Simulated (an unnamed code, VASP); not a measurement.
# InSe: VASP beside the unnamed code

Aim: how closely do two programs agree when they are given the same cell, functional and k mesh? The structure shown is the end of the unnamed-code relaxation below.

Method: plane waves, with VASP 6.6.1 beside it; LDA, in the unnamed code.

### 1. Set-up

The structure is trigonal, space group R3m (No. 160). The conventional cell has a = 3.946 Å, b = 3.946 Å, c = 23.985 Å, α = 90.00°, β = 90.00°, γ = 120.00°. In has 3 Se at 2.61 Å and 1 In at 2.73 Å nearest. Nearest to In lie 3 Se at 2.61 Å and 1 In at 2.73 Å. Nearest to Se lie 3 In at 2.61 Å. Nearest to Se lie 3 In at 2.61 Å. Farther neighbours and most contacts between anions are not listed.

### 2. The unnamed code: relaxation, LDA

The unnamed code runs on its default PAW (the set named soft_2) files.

This run makes the geometry at which the two programs are then compared.

input.yaml

```yaml
crystal:
  lattice:
    - [1.9665896417, 1.135411218, 8.047692512]
    - [-1.9665896417, 1.135411218, 8.047692512]
    - [0.0, -2.2708219591, 8.0476925793]
  atoms:
    - { symbol: In, position: [1.0005292753, 0.0005292753, 0.0005292753] }
    - { symbol: In, position: [0.8881011575, 0.8881011575, 0.8881011575] }
    - { symbol: Se, position: [0.3858522647, 0.3858522647, 0.3858522647] }
    - { symbol: Se, position: [0.1695173024, 0.1695173024, 0.1695173024] }
kpoints:
  mp_grid: { grid: [12, 12, 12] }
hamiltonian:
  xc: lda
scf:
  occupations: { method: gaussian, width: 0.02 }
output:
  forces: true
  stress: true
  eigenvalues: true
relax:
  adjacent_minimum: "off"
  f_tol: 0.001
  max_steps: 60
  cell: { stress_tol: 0.02, fix: [volume] }
```

Command:

```console
$ dft run input.yaml --threads 4 --pin off --max-ram 8192MiB --backend cpu --events-out ev --progress --plain --runs-dir out
```

Numbers of over 12 decimals in the logs are rounded to 6 here.

Log:

```text
basis.fft_grid_basis auto: the FFT boxes are laid along the combinations [[1, 0, -1], [0, 1, -1], [0, 0, 1]] of the cell's own vectors, 3.933, 3.933 and 8.362 Å long. The dense box has 27×27×60 points. Along the cell's own vectors, as sized, it would have 60×60×60, 4.94 times as many. Of the 6 symmetry operations that the crystal satisfies within crystal.symmetry.tolerance (time reversal apart; of a slab, those that  [...]
Engine: dft, aarch64-unknown-linux-gnu
Pseudopotentials: kind: paw
Pseudopotential: In, paw, valence charge 13, recommended cutoff 420 eV (normal), In.paw
Pseudopotential: Se, paw, valence charge 16, recommended cutoff 420 eV (normal), Se.paw
Functional definition: SPW92
  exchange = slater_x
  correlation = pw_c
Crystal: 4 atoms, lattice volume = 107.818 Å³
Basis set: ecut = 420 eV, 2121 PW (Γ), FFT grids on a1−a3, a2−a3, a3
Bands: 35, of which v1, the nominal top of the filled ones, is band 29 counted from 1 (28 counted from 0)
Symmetry: 6 space group operations
Space group: R3m (ITA 160), of the structure as read, at distance tolerance 4.8e-5 Å
k-points: 189 of 1728 (time reversal used)
Non-local potential: In, projectors of the file, l = 0: 2, l = 1: 2, l = 2: 2, l = 3: 2
Non-local potential: Se, projectors of the file, l = 0: 2, l = 1: 2, l = 2: 3, l = 3: 1
PAW form: soft (Blöchl's): semilocal exchange-correlation on the pseudo side does not see the compensation charge
PAW frozen core: In, regenerated for the run's functional, and the local potential with it (the file was generated under x = pbe(κ = 0.804, μ = 0.219515), c = pbe(β = 0.066725))
PAW frozen core: Se, regenerated for the run's functional, and the local potential with it (the file was generated under x = pbe(κ = 0.804, μ = 0.219515), c = pbe(β = 0.066725))
PAW one-centre angular grid: In, 590 points (default); XC on 64 Gauss nodes
PAW one-centre angular grid: Se, 590 points (default); XC on 64 Gauss nodes
Initial density: superposition of atomic densities (neutral atoms: chi_scale 0, normalization atom), corrected by the library's trained network
Initial wavefunctions: pseudopotential atomic-orbital guess
Functional: x = slater, c = lda
SCF iter   1: F=—  HF=-21682.750189 eV  |F-HF|=—  |Δ(HF+E_count)|=         —  Δρ=7.08e-3  dr2=5.98e-2  ethr=1.77e-3  ⟨swp⟩=7.0  Hψ=29092  notcnv=0
preconditioner: auto → Resta (q_TF=auto, 2.460 Å⁻¹)  ε∞=3.5  [insulator: Δε(μ)=0.253 eV  Ē_g=14.061 eV  σ=0.020 eV  W_gap=1.00  n_scr=30 (ndim 8)  ℏωp=22.0 eV  f_vac=0.055  D(μ)=0.00/eV (n_scr^D=0)  ε∞_Penn≈3.5]
SCF iter   2: F=—  HF=-21682.735266 eV  |F-HF|=—  |Δ(HF+E_count)|=   1.49e-2  Δρ=2.95e-3  dr2=5.19e-3  ethr=1.03e-4  ⟨swp⟩=3.7  Hψ=12798  notcnv=0  defer=224
SCF iter   3: F=—  HF=-21682.734102 eV  |F-HF|=—  |Δ(HF+E_count)|=   1.16e-3  Δρ=9.47e-4  dr2=7.13e-4  ethr=8.95e-6  ⟨swp⟩=2.0  Hψ=10754  notcnv=0  defer=224
SCF iter   4: F=—  HF=-21682.734006 eV  |F-HF|=—  |Δ(HF+E_count)|=   9.65e-5  Δρ=2.49e-4  dr2=5.97e-5  ethr=1.23e-6  ⟨swp⟩=2.5  Hψ=10021  notcnv=0  defer=224
SCF iter   5: F=—  HF=-21682.734003 eV  |F-HF|=—  |Δ(HF+E_count)|=   2.65e-6  Δρ=4.79e-5  dr2=2.76e-6  ethr=1.03e-7  ⟨swp⟩=2.0  Hψ=11872  notcnv=0  defer=224
SCF iter   6: F=—  HF=-21682.734004 eV  |F-HF|=—  |Δ(HF+E_count)|=   2.52e-7  Δρ=1.74e-5  dr2=3.51e-7  ethr=4.75e-9  ⟨swp⟩=2.0  Hψ=11872  notcnv=0  defer=224
SCF iter   7: F=-21682.734004 eV  HF=-21682.734004 eV  |F-HF|=7.05e-9  |Δ(HF+E_count)|=   7.51e-8  Δρ=4.26e-6  dr2=2.60e-8  ethr=1.72e-10  ⟨swp⟩=9.0  Hψ=28424  notcnv=0
SCF 1 converged in 7 iterations: F = -21682.734004 eV  dr2 = 2.60e-8
  greatest PAW one-centre occupation: 1.000 electrons in one spin orbital (limit 2), on the Se atom at site 3 (counted from 0), in its partial waves of l = 2
relax step   1: F+E_penalty+E_count = -21682.73400361 eV  Δ(F+E_penalty+E_count) = +0.000e0 eV  max|allowed force component| = 2.352e-1 eV/Å  Δτ_max = 0.0000 Å  P = +1.854 GPa  Ω = 107.818 Å³  fix = [volume]  reactions: volume +1.854 GPa  (7 SCF iters, dr2 threshold 1.00e-7 eV, accepted)
[...]
relax step   3: F+E_penalty+E_count = -21682.74261131 eV  Δ(F+E_penalty+E_count) = -8.608e-3 eV  max|allowed force component| = 2.192e-2 eV/Å  Δτ_max = 0.0435 Å  P = +1.034 GPa  Ω = 107.818 Å³  energy of the carried Pulay correction = -1.721e-17 eV  fix = [volume]  reactions: volume +1.034 GPa  (11 SCF iters, accepted)
[...]
relax step   4: F+E_penalty+E_count = -21682.74267257 eV  Δ(F+E_penalty+E_count) = -6.126e-5 eV  max|allowed force component| = 6.094e-3 eV/Å  Δτ_max = 0.0005 Å  P = +1.025 GPa  Ω = 107.818 Å³  energy of the carried Pulay correction = -1.721e-17 eV  fix = [volume]  reactions: volume +1.025 GPa  (4 SCF iters, dr2 threshold 3.00e-8 eV, accepted)
[...]
relax step   5: F+E_penalty+E_count = -21682.74267836 eV  Δ(F+E_penalty+E_count) = -5.790e-6 eV  max|allowed force component| = 8.057e-5 eV/Å  Δτ_max = 0.0000 Å  P = +1.024 GPa  Ω = 107.818 Å³  energy of the carried Pulay correction = -3.442e-18 eV  fix = [volume]  reactions: volume +1.024 GPa  (4 SCF iters, dr2 threshold 2.32e-9 eV, accepted)
[...]
relax step   6: F+E_penalty+E_count = -21682.74267686 eV  Δ(F+E_penalty+E_count) = +1.504e-6 eV  max|allowed force component| = 5.900e-5 eV/Å  Δτ_max = 0.0000 Å  P = +1.023 GPa  Ω = 107.818 Å³  fix = [volume]  reactions: volume +1.023 GPa  stress off target by 1.56e-3 GPa on what of the cell is left free  SCF on the basis re-selected at this cell (its energy is not comparable with the rows above)  (5 SCF iters)
basis re-selected at this cell: Δ(F+E_penalty+E_count) = +1.504e-6 eV, ΔP = -0.001 GPa vs the last step (what re-selecting the basis moved, of the pressure what is left beyond the Pulay correction that the steps carried, after the strain that the cell walked since its last selection, with what the two solves' SCF thresholds leave and, on support functions, any second-order correction that the steps lacked; it is no m [...]
SCF converged after 5 iterations
Free energy (F): -21682.742677 eV
Harris-Foulkes:  -21682.742677 eV  (|F-HF|=3.64e-12)
Internal energy: -21682.742677 eV  (E = F + TS)
E sigma→0 (E₀):  -21682.742677 eV
Fermi energy:    8.266197 eV
--- Per-component energies (eV) ---
  E_band       = -878.116846
  E_kinetic    = 727.878437
  E_local      = -7624.811321  (includes V_loc(G=0)·N_el)
  E_nonlocal   = -437.855412
  E_hartree    = 3518.475108
  E_xc         = -635.026588
  E_vxc        = -400.178328  (∫ρ·V_xc dr)
  E_paw        = -11685.042552  (= ΣΔE_a)
  E_vpaw       = -180.099252  (= ΣTr[D̂ρ^β])
  E_aug_tail   = -0.001154  (compensation charges beyond the density's cutoff)
  E_ewald      = -5551.362992
  E_core_change = 5.003797  (= ΣΔE_core)
  E_smearing   = -0.000000  (= −TS)
  E_closure    = -0.000000  (closes the sum)
  Σ components = -21682.742677   (vs F -21682.742677, Δ=0.00e0)
--- Forces (eV/Å), atoms counted from 1 ---
  atom   1  In     0.00000000    -0.00000000    -0.00005897
  atom   2  In     0.00000000     0.00000000     0.00005143
  atom   3  Se     0.00000000     0.00000000     0.00004316
  atom   4  Se     0.00000000    -0.00000000    -0.00003552
  max |Σ_I F_I| component: 1.04e-7 eV/Å
--- Stress (GPa, compression-positive) ---
        1.024165       0.000000       0.000000
        0.000000       1.024165      -0.000000
        0.000000      -0.000000       1.021827
  P = ⅓ Tr σ = 1.0234 GPa (10.234 kbar)
--- Band table (eV; the first three rows and the last of 189) ---
  k-point 0: bands = [... 25 lower, 6.6288, 6.6288, 6.8711, 6.8711, 10.0114, 10.1511, 12.3760, 12.3760, ... 2 higher]
  k-point 1: bands = [... 25 lower, 6.4840, 6.5217, 6.7970, 6.8225, 10.1603, 10.5436, 11.9487, 12.4469, ... 2 higher]
  k-point 2: bands = [... 25 lower, 6.2511, 6.2670, 6.5894, 6.9202, 10.2811, 10.7143, 11.7795, 12.4745, ... 2 higher]
  k-point 188: bands = [... 25 lower, 6.5516, 6.9622, 6.9622, 8.1435, 8.3889, 10.2260, 12.2308, 12.2308, ... 2 higher]
--- Relaxed structure (5 steps of the walk, 4 accepted, 1 SCFs on fresh bases) ---
  F+E_penalty+E_count = -21682.74267686 eV   max|allowed force component| = 5.900e-5 eV/Å   (the final SCF, on the basis selected at the relaxed cell)
  cell:  # Å, volume = 107.8176 Å³
    - [1.973072, 1.139154, 7.994900]
    - [-1.973072, 1.139154, 7.994900]
    - [7.023716540737309e-19, -2.278307, 7.994900]
  atoms:
    - { symbol: In, position: [1.001137, 0.00113657, 0.00113657] }
    - { symbol: In, position: [0.887461, 0.887461, 0.887461] }
    - { symbol: Se, position: [0.387676, 0.387676, 0.387676] }
    - { symbol: Se, position: [0.167726, 0.167726, 0.167726] }
```

Run time: 1.9 min. Hardware: 4 threads of Arm Neoverse V1, shared host; peak memory 0.81 GiB.

In the SCF lines HF is the Harris–Foulkes energy and dr2 the Hartree energy of the density residual, in eV; the loop may stop once dr2 is under the threshold and the program's other checks hold. Hψ counts applications of the Hamiltonian.

### 3. VASP: single point, LDA

The same cell, functional (in two slightly different forms), mesh and smearing now go to VASP, with its own data sets.

Lines of VASP's logs that name or quote its potential files are left out.

INCAR

```
SYSTEM = InSe
PREC = Accurate
ENCUT = 500
EDIFF = 1E-06
NELM = 120
ISMEAR = 0
SIGMA = 0.02
LREAL = .FALSE.
ALGO = Normal
GGA = PW92
NBANDS = 25
LORBIT = 11
LWAVE = .FALSE.
LCHARG = .FALSE.
ISIF = 2
LASPH = .TRUE.
GGA_COMPAT = .FALSE.
EFERMI = MIDGAP
KPAR = 2
```

POSCAR

```
InSe
1.0
    1.9730719067      1.1391537544      7.9949001319
   -1.9730719067      1.1391537544      7.9949001319
    0.0000000000     -2.2783070349      7.9949001994
In Se
2 2
Direct
    0.0011365673      0.0011365673      0.0011365673
    0.8874610725      0.8874610725      0.8874610725
    0.3876759717      0.3876759717      0.3876759717
    0.1677263884      0.1677263884      0.1677263884
```

KPOINTS

```
Automatic mesh
0
Gamma
12 12 12
0 0 0
```

Potentials, in the order of the species: In_d and Se (LDA family, release 64).

Command:

```console
$ mpirun -np 2 vasp_std
```

Log:

```text
[banner, memory and clock lines left out]
running    2 mpi-ranks, on    1 nodes
 distrk:  each k-point on    1 cores,    2 groups
 distr:  one band on    1 cores,    1 groups

 POSCAR found type information on POSCAR InSe
 POSCAR found :  2 types and       4 ions
|                                                                             |
|               ----> ADVICE to this user running VASP <----                  |
|                                                                             |
|     You enforced a specific xc type in the INCAR file but a different       |
|     [... a line on the potential file left out ...]
|     I HOPE YOU KNOW WHAT YOU ARE DOING!                                     |
|                                                                             |

 LDA part: xc-table for (Slater(with rela. corr.)+PW92), standard interpolation
 POSCAR, INCAR and KPOINTS ok, starting setup
 FFT: planning ... GRIDC
 FFT: planning ... GRID_SOFT
 FFT: planning ... GRID
 WAVECAR not read
 entering main loop
       N       E                     dE             d eps       ncg     rms          rms(c)
DAV:   1     0.332649303591E+03    0.33265E+03   -0.17187E+04  9450   0.168E+03
DAV:   2     0.209612540981E+02   -0.31169E+03   -0.30495E+03  9687   0.403E+02
DAV:   3    -0.155829806873E+02   -0.36544E+02   -0.35758E+02 12313   0.150E+02
DAV:   4    -0.170775067620E+02   -0.14945E+01   -0.14917E+01 10899   0.323E+01
DAV:   5    -0.171450152590E+02   -0.67508E-01   -0.67500E-01 15245   0.642E+00    0.736E+00
DAV:   6    -0.166989220763E+02    0.44609E+00   -0.92635E-01 12819   0.158E+01    0.449E+00
DAV:   7    -0.166538883542E+02    0.45034E-01   -0.35114E-01 12705   0.439E+00    0.109E+00
DAV:   8    -0.166485580477E+02    0.53303E-02   -0.29429E-02 14473   0.201E+00    0.616E-01
DAV:   9    -0.166477151777E+02    0.84287E-03   -0.46580E-03 11121   0.425E-01    0.143E-01
DAV:  10    -0.166477213593E+02   -0.61816E-05   -0.28770E-04 14945   0.146E-01    0.802E-02
DAV:  11    -0.166477325423E+02   -0.11183E-04   -0.63148E-05 12343   0.837E-02    0.179E-02
DAV:  12    -0.166477291177E+02    0.34246E-05   -0.10408E-05 13700   0.351E-02    0.133E-02
DAV:  13    -0.166477293951E+02   -0.27739E-06   -0.15943E-06  6952   0.855E-03
   1 F= -.16647729E+02 E0= -.16647729E+02  d E =-.249990E-22
```

Parts of OUTCAR (step 3):

```text
ion  position               nearest neighbor table
   1  0.001  0.001  0.001-   3 2.61   3 2.61   3 2.61   2 2.73
   2  0.887  0.887  0.887-   4 2.61   4 2.61   4 2.61   1 2.73
   3  0.388  0.388  0.388-   1 2.61   1 2.61   1 2.61
   4  0.168  0.168  0.168-   2 2.61   2 2.61   2 2.61

  LATTYP: Found a trigonal (rhomboedric) cell.
 ALAT       =     8.3131890478
 COS(alpha) =     0.8873372084

 Subroutine GETGRP returns: Found  6 space group operations
 (whereof  6 operations were pure point group operations)

The static configuration has the point symmetry C_3v.

 Found    189 irreducible k-points:

   k-points           NKPTS =    189   k-points in BZ     NKDIM =    189   number of bands    NBANDS=     25

   dimension x,y,z NGX =    64 NGY =   64 NGZ =   64
   dimension x,y,z NGXF=   128 NGYF=  128 NGZF=  128

   ENCUT  =  500.0 eV  36.75 Ry    6.06 a.u.  15.16 15.16 15.16*2*pi/ulx,y,z

   NELECT =      38.0000    total number of electrons

 k-points in reciprocal lattice and weights: Automatic mesh
   0.00000000  0.00000000  0.00000000       0.001
   0.08333333 -0.00000000  0.00000000       0.003
   0.16666667  0.00000000 -0.00000000       0.003
   0.25000000 -0.00000000  0.00000000       0.003
   0.33333333 -0.00000000 -0.00000000       0.003
   0.41666667 -0.00000000  0.00000000       0.003
   0.50000000 -0.00000000  0.00000000       0.002
   0.08333333  0.08333333  0.00000000       0.003
   0.16666667  0.08333333 -0.00000000       0.007
[...]
-0.41666667  0.50000000  0.41666667       0.003
   0.50000000  0.50000000  0.50000000       0.001

 average (electrostatic) potential at core
       1 -95.9370       2 -95.9339       3 -59.6101       4 -59.6108

 E-fermi :   5.0096

 k-point     1 :       0.0000    0.0000    0.0000
  band No.  band energies     occupation
    ...
     15       2.9633      2.00000
     16       3.3531      2.00000
     17       3.3531      2.00000
     18       3.5946      2.00000
     19       3.5946      2.00000
     20       6.7440      0.00000
     21       6.8875      0.00000
     22       9.0976      0.00000
     23       9.0976      0.00000
     24       9.7711      0.00000
    ...

 k-point     2 :       0.0833   -0.0000    0.0000
  band No.  band energies     occupation
    ...
     15       2.6645      2.00000
     16       3.2090      2.00000
     17       3.2457      2.00000
     18       3.5203      2.00000
     19       3.5487      2.00000
     20       6.8949      0.00000
     21       7.2807      0.00000
     22       8.6733      0.00000
     23       9.1694      0.00000
     24       9.7191      0.00000
    ...

 k-point     3 :       0.1667    0.0000   -0.0000
  band No.  band energies     occupation
    ...
     15       1.8387      2.00000
     16       2.9785      2.00000
     17       2.9905      2.00000
     18       3.3122      2.00000
     19       3.6494      2.00000
     20       7.0220      0.00000
     21       7.4445      0.00000
     22       8.5123      0.00000
     23       9.1928      0.00000
     24       9.3376      0.00000
    ...

  Total        0.7824502      0.7824502      0.8045191      0.0000000      0.0000000      0.0000000
  in kB       11.6272703     11.6272703     11.9552172      0.0000000      0.0000000      0.0000000
  external PRESSURE =      11.7365859 kB  Pullay stress =       0.0000000 kB

  energy-cutoff  :      500.00
  volume of cell :      107.82
      direct lattice vectors                 reciprocal lattice vectors
     1.973071907  1.139153754  7.994900132     0.253411950  0.146307459  0.041693242
    -1.973071907  1.139153754  7.994900132    -0.253411950  0.146307459  0.041693242
     0.000000000 -2.278307035  7.994900199     0.000000000 -0.292614915  0.041693251

 POSITION                                       TOTAL-FORCE (eV/Angst)
 -----------------------------------------------------------------------------------
      0.00000      0.00000      0.02726         0.000000     -0.000000     -0.010424
      0.00000      0.00000     21.28549         0.000000      0.000000      0.010577
      0.00000      0.00000      9.29829         0.000000      0.000000      0.020848
      0.00000      0.00000      4.02287         0.000000     -0.000000     -0.021001
 -----------------------------------------------------------------------------------
    total drift:                                0.000000     -0.000000      0.000258

  FREE ENERGIE OF THE ION-ELECTRON SYSTEM (eV)
  ---------------------------------------------------
  free  energy   TOTEN  =       -16.6477293951 eV

  energy  without entropy=      -16.6477293951  energy(sigma->0) =      -16.64772940

 total charge
# of ion       s       p       d       tot
------------------------------------------
    1        0.877   0.719   9.887  11.483
    2        0.877   0.723   9.887  11.486
    3        1.481   2.340   0.027   3.848
    4        1.480   2.341   0.028   3.850
--------------------------------------------------
tot          4.715   6.124  19.829  30.667

[... 3 further parts left out ...]
```

The run ends at a pressure of 1.17 GPa, with forces up to 0.021 eV/Å.

### 4. Comparison

Known differences besides the potentials themselves: the data sets hold 58 valence electrons in the unnamed code (on its default PAW (the set named soft_2) files) and 38 in VASP; the cutoff is 420 eV in the unnamed code and 500 eV in VASP; VASP's log shows a relativistic correction to its local exchange, the unnamed code's none; the unnamed code's pressure holds a Pulay correction, VASP's none. Total energies have different zeros and are not compared.

Compared:

| quantity | unnamed code | VASP | difference |
| --- | --- | --- | --- |
| pressure (GPa) | 1.02 | 1.17 | -0.15 |
| gap on the k mesh (eV) | 0.245 | 0.255 | -0.010 |

The largest component of a force difference here is 21 meV/Å. A gap on the mesh is an upper bound, since the band edges may lie between its points.

### 5. Summary of results

```json
{
  "difference in gap on the k mesh (single point, LDA)": "-0.0099 eV",
  "r.m.s. force difference (single point, LDA)": "9.5 meV/Å"
}
```

**Reading.** The r.m.s. force difference is 9.5 meV/Å (single point, LDA), within the 12 meV/Å picked in this series as the mark of a large difference. The data sets hold unlike numbers of valence electrons (58 in the unnamed code and 38 in VASP), so part of the differences may come from the potentials. How closely two codes agree says nothing of how well the functional describes the real material.

[Lines on the potential files, build, host, timing and source positions are cut from VASP's logs without a mark.]

[Logs are printed without paths, hosts, clocks, repeated set-up lines and the standing remarks that a program may print on its own settings, such as how far it seeks lower states.]

[Hosts, paths, dates, database ids (printed as entryN), source tags and the programs' standing remarks are cut or masked in the printed files.]

[VASP runs that did not converge can be left out without a line of their own.]
